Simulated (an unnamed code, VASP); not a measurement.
# BaTiO3 in two plane-wave programs, part 2 of 3

One calculation is typed for both programs; each brings its own data sets. How far apart do they land? The cell is taken from a series of runs on this material, whose earlier steps may have relaxed, scaled, displaced or heated it; both programs get it as it stands.

VASP 6.6.1 and the unnamed code.

So far: The starting structure; VASP: zone-centre phonons, PBEsol.

### 2. VASP: zone-centre phonons, PBEsol (continued)

Level of this step: PBEsol, no spin polarisation; plane waves and PAW (O, Ti_sv, Ba_sv) (VASP).

From OUTCAR (step 2):

```text
ion  position               nearest neighbor table
   1  0.500  0.500  0.047-   4 1.80   5 2.82   5 2.82   5 2.82   5 2.82
   2  0.500  0.000  0.522-   4 2.00   4 2.00   5 2.79   5 2.79   5 3.03   5 3.03
   3  0.000  0.500  0.522-   4 2.00   4 2.00   5 2.79   5 2.79   5 3.03   5 3.03
   4  0.500  0.500  0.469-   1 1.80   2 2.00   3 2.00   2 2.00   3 2.00   5 3.49   5 3.49   5 3.49
                             5 3.49   5 3.56   5 3.56   5 3.56   5 3.56
   5  0.000  0.000  0.984-   2 2.79   3 2.79   3 2.79   2 2.79   1 2.82   1 2.82   1 2.82   1 2.82
                             2 3.03   3 3.03   3 3.03   2 3.03   4 3.49   4 3.49   4 3.49   4 3.49

  LATTYP: Found a simple tetragonal cell.
 ALAT       =     3.9699201706
 C/A-ratio  =     1.0723719376

 Subroutine GETGRP returns: Found  8 space group operations
 (whereof  8 operations were pure point group operations)

The static configuration has the point symmetry C_4v.

 Found     75 irreducible k-points:

   k-points           NKPTS =     75   k-points in BZ     NKDIM =     75   number of bands    NBANDS=     26

   dimension x,y,z NGX =    32 NGY =   32 NGZ =   36
   dimension x,y,z NGXF=    64 NGYF=   64 NGZF=   72

   ENCUT  =  600.0 eV  44.10 Ry    6.64 a.u.   7.93  7.93  8.50*2*pi/ulx,y,z

   NELECT =      40.0000    total number of electrons

 k-points in reciprocal lattice and weights: Automatic mesh
   0.00000000  0.00000000  0.00000000       0.002
   0.12500000  0.00000000  0.00000000       0.008
   0.25000000  0.00000000  0.00000000       0.008
   0.37500000  0.00000000  0.00000000       0.008
   0.50000000  0.00000000  0.00000000       0.004
   0.12500000  0.12500000  0.00000000       0.008
   0.25000000  0.12500000  0.00000000       0.016
   0.37500000  0.12500000  0.00000000       0.016
   0.50000000  0.12500000  0.00000000       0.008
[...]
2     0.00000     2.67970     0.00000
    3     0.00000     0.00000     2.91937

 Eigenvectors and eigenvalues of the dynamical matrix
 ----------------------------------------------------

   1 f  =   18.069590 THz   113.534583 2PiTHz  602.736647 cm-1    74.729786 meV
             X         Y         Z           dx          dy          dz
      1.984960  1.984960  0.198042    -0.000000    0.000000    0.906684
      1.984960  0.000000  2.222561    -0.000000    0.000000   -0.148211
      0.000000  1.984960  2.222561    -0.000000    0.000000   -0.148211
      1.984960  1.984960  1.995520    -0.000000    0.000000   -0.365975
      0.000000  0.000000  4.187455     0.000000   -0.000000    0.007367

   2 f  =   13.481246 THz    84.705167 2PiTHz  449.685962 cm-1    55.753928 meV
             X         Y         Z           dx          dy          dz
      1.984960  1.984960  0.198042    -0.363639   -0.139581   -0.000000
      1.984960  0.000000  2.222561    -0.516556    0.257807    0.000000
      0.000000  1.984960  2.222561     0.671646   -0.198277    0.000000
      1.984960  1.984960  1.995520     0.145631    0.055900   -0.000000
      0.000000  0.000000  4.187455    -0.014249   -0.005470   -0.000000

   3 f  =   13.481246 THz    84.705167 2PiTHz  449.685962 cm-1    55.753928 meV
             X         Y         Z           dx          dy          dz
      1.984960  1.984960  0.198042    -0.139581    0.363639    0.000000
      1.984960  0.000000  2.222561    -0.198277   -0.671646   -0.000000
      0.000000  1.984960  2.222561     0.257807    0.516556    0.000000
      1.984960  1.984960  1.995520     0.055900   -0.145631   -0.000000
      0.000000  0.000000  4.187455    -0.005470    0.014249    0.000000

   4 f  =   11.439583 THz    71.877019 2PiTHz  381.583409 cm-1    47.310292 meV
             X         Y         Z           dx          dy          dz
      1.984960  1.984960  0.198042    -0.000000    0.000000    0.096737
      1.984960  0.000000  2.222561    -0.000000    0.000000   -0.523302
      0.000000  1.984960  2.222561     0.000000    0.000000   -0.523302
      1.984960  1.984960  1.995520    -0.000000    0.000000    0.662161
      0.000000  0.000000  4.187455     0.000000   -0.000000   -0.067047

   5 f  =    8.796686 THz    55.271211 2PiTHz  293.425874 cm-1    36.380155 meV
             X         Y         Z           dx          dy          dz
      1.984960  1.984960  0.198042    -0.567181   -0.593140   -0.000000
      1.984960  0.000000  2.222561     0.386782   -0.025356   -0.000000
      0.000000  1.984960  2.222561    -0.024246    0.404484    0.000000
      1.984960  1.984960  1.995520     0.070293    0.073511    0.000000
      0.000000  0.000000  4.187455     0.028552    0.029859   -0.000000

   6 f  =    8.796686 THz    55.271211 2PiTHz  293.425874 cm-1    36.380155 meV
             X         Y         Z           dx          dy          dz
      1.984960  1.984960  0.198042     0.593140   -0.567181   -0.000000
      1.984960  0.000000  2.222561    -0.404484   -0.024246   -0.000000
      0.000000  1.984960  2.222561     0.025356    0.386782    0.000000
      1.984960  1.984960  1.995520    -0.073511    0.070293   -0.000000
      0.000000  0.000000  4.187455    -0.029859    0.028552   -0.000000

   7 f  =    8.093490 THz    50.852898 2PiTHz  269.969772 cm-1    33.471971 meV
             X         Y         Z           dx          dy          dz
      1.984960  1.984960  0.198042     0.000000   -0.000000   -0.000000
      1.984960  0.000000  2.222561    -0.000000   -0.000000    0.707107
      0.000000  1.984960  2.222561     0.000000    0.000000   -0.707107
      1.984960  1.984960  1.995520     0.000000   -0.000000   -0.000000
      0.000000  0.000000  4.187455    -0.000000    0.000000    0.000000

   8 f  =    4.853394 THz    30.494773 2PiTHz  161.891794 cm-1    20.072015 meV
             X         Y         Z           dx          dy          dz
      1.984960  1.984960  0.198042    -0.104063   -0.249413    0.000000
      1.984960  0.000000  2.222561    -0.139416   -0.269646    0.000000
      0.000000  1.984960  2.222561    -0.112505   -0.334145    0.000000
      1.984960  1.984960  1.995520    -0.211387   -0.506641    0.000000
      0.000000  0.000000  4.187455     0.246299    0.590317   -0.000000

   9 f  =    4.853394 THz    30.494773 2PiTHz  161.891794 cm-1    20.072015 meV
             X         Y         Z           dx          dy          dz
      1.984960  1.984960  0.198042     0.249413   -0.104063   -0.000000
      1.984960  0.000000  2.222561     0.334145   -0.112505   -0.000000
      0.000000  1.984960  2.222561     0.269646   -0.139416    0.000000
      1.984960  1.984960  1.995520     0.506641   -0.211387   -0.000000
      0.000000  0.000000  4.187455    -0.590317    0.246299    0.000000

  10 f  =    4.408114 THz    27.696994 2PiTHz  147.038839 cm-1    18.230484 meV
             X         Y         Z           dx          dy          dz
      1.984960  1.984960  0.198042    -0.000000   -0.000000   -0.315742
      1.984960  0.000000  2.222561    -0.000000   -0.000000   -0.368171
      0.000000  1.984960  2.222561    -0.000000   -0.000000   -0.368171
      1.984960  1.984960  1.995520    -0.000000   -0.000000   -0.471187
      0.000000  0.000000  4.187455     0.000000    0.000000    0.638115

  11 f  =    0.004542 THz     0.028541 2PiTHz    0.151521 cm-1     0.018786 meV
             X         Y         Z           dx          dy          dz
      1.984960  1.984960  0.198042    -0.192881   -0.178506   -0.000000
      1.984960  0.000000  2.222561    -0.193219   -0.178807   -0.000000
      0.000000  1.984960  2.222561    -0.193207   -0.178819   -0.000000
      1.984960  1.984960  1.995520    -0.331018   -0.306347   -0.000000
      0.000000  0.000000  4.187455    -0.563215   -0.521238   -0.000000

  12 f  =    0.004542 THz     0.028541 2PiTHz    0.151521 cm-1     0.018786 meV
             X         Y         Z           dx          dy          dz
      1.984960  1.984960  0.198042     0.178506   -0.192881    0.000000
      1.984960  0.000000  2.222561     0.178819   -0.193207    0.000000
      0.000000  1.984960  2.222561     0.178807   -0.193219    0.000000
      1.984960  1.984960  1.995520     0.306347   -0.331018    0.000000
      0.000000  0.000000  4.187455     0.521238   -0.563215    0.000000

  13 f/i=    0.006932 THz     0.043553 2PiTHz    0.231213 cm-1     0.028667 meV
             X         Y         Z           dx          dy          dz
      1.984960  1.984960  0.198042    -0.000000   -0.000000    0.262439
      1.984960  0.000000  2.222561    -0.000000   -0.000000    0.261990
      0.000000  1.984960  2.222561    -0.000000   -0.000000    0.261990
      1.984960  1.984960  1.995520    -0.000000   -0.000000    0.453419
      0.000000  0.000000  4.187455    -0.000000   -0.000000    0.766981

  14 f/i=    2.735683 THz    17.188806 2PiTHz   91.252577 cm-1    11.313873 meV
             X         Y         Z           dx          dy          dz
      1.984960  1.984960  0.198042     0.066052   -0.168249    0.000000
      1.984960  0.000000  2.222561     0.155147   -0.531905   -0.000000
      0.000000  1.984960  2.222561     0.208819   -0.395193    0.000000
      1.984960  1.984960  1.995520    -0.247992    0.631688    0.000000
      0.000000  0.000000  4.187455    -0.001728    0.004401   -0.000000

  15 f/i=    2.735683 THz    17.188806 2PiTHz   91.252577 cm-1    11.313873 meV
             X         Y         Z           dx          dy          dz
      1.984960  1.984960  0.198042     0.168249    0.066052   -0.000000
      1.984960  0.000000  2.222561     0.395193    0.208819   -0.000000
      0.000000  1.984960  2.222561     0.531905    0.155147    0.000000
      1.984960  1.984960  1.995520    -0.631688   -0.247992    0.000000
      0.000000  0.000000  4.187455    -0.004401   -0.001728    0.000000

 MACROSCOPIC STATIC DIELECTRIC TENSOR IONIC CONTRIBUTION
 ------------------------------------------------------
           2.066453    -0.000000     0.000000
          -0.000000     2.066453     0.000000
           0.000000     0.000000    13.304090
 ------------------------------------------------------

 ELASTIC MODULI CONTR FROM IONIC RELAXATION (kBar)
 Direction    XX          YY          ZZ          XY          YZ          ZX
 --------------------------------------------------------------------------------
 XX        -146.4233     74.3022   -197.9243      0.0000     -0.0000      0.0000
 YY          74.3022   -146.4233   -197.9243      0.0000      0.0000     -0.0000
 ZZ        -197.9243   -197.9243  -1895.9681      0.0000     -0.0000     -0.0000
 XY           0.0000      0.0000      0.0000      0.0000      0.0000      0.0000
 YZ          -0.0000      0.0000     -0.0000      0.0000    -40.2528      0.0000
 ZX           0.0000     -0.0000     -0.0000      0.0000      0.0000    -28.2132
 --------------------------------------------------------------------------------

 PIEZOELECTRIC TENSOR IONIC CONTR  for field in x, y, z        (C/m^2)
          XX          YY          ZZ          XY          YZ          ZX
  --------------------------------------------------------------------------------
  x     0.00000    -0.00000    -0.00000     0.00000     0.00000    -0.12789
  y    -0.00000     0.00000     0.00000     0.00000    -0.13461     0.00000
  z    -0.28320    -0.28320    -3.54724     0.00000    -0.00000    -0.00000
```

This run has no spin polarisation, so a moment on Ti, if there is one, isn't seen.

(Part 2 of 3 ends here.)

[Lines on the potential files, build, host, timing and source positions are cut from VASP's logs without a mark.]

[Logs are printed without paths, hosts, clocks, repeated set-up lines and the standing remarks that a program may print on its own settings, such as how far it seeks lower states.]

[Hosts, paths, dates, database ids (printed as entryN), source tags and the programs' standing remarks are cut or masked in the printed files.]

[VASP runs that did not converge can be left out without a line of their own.]
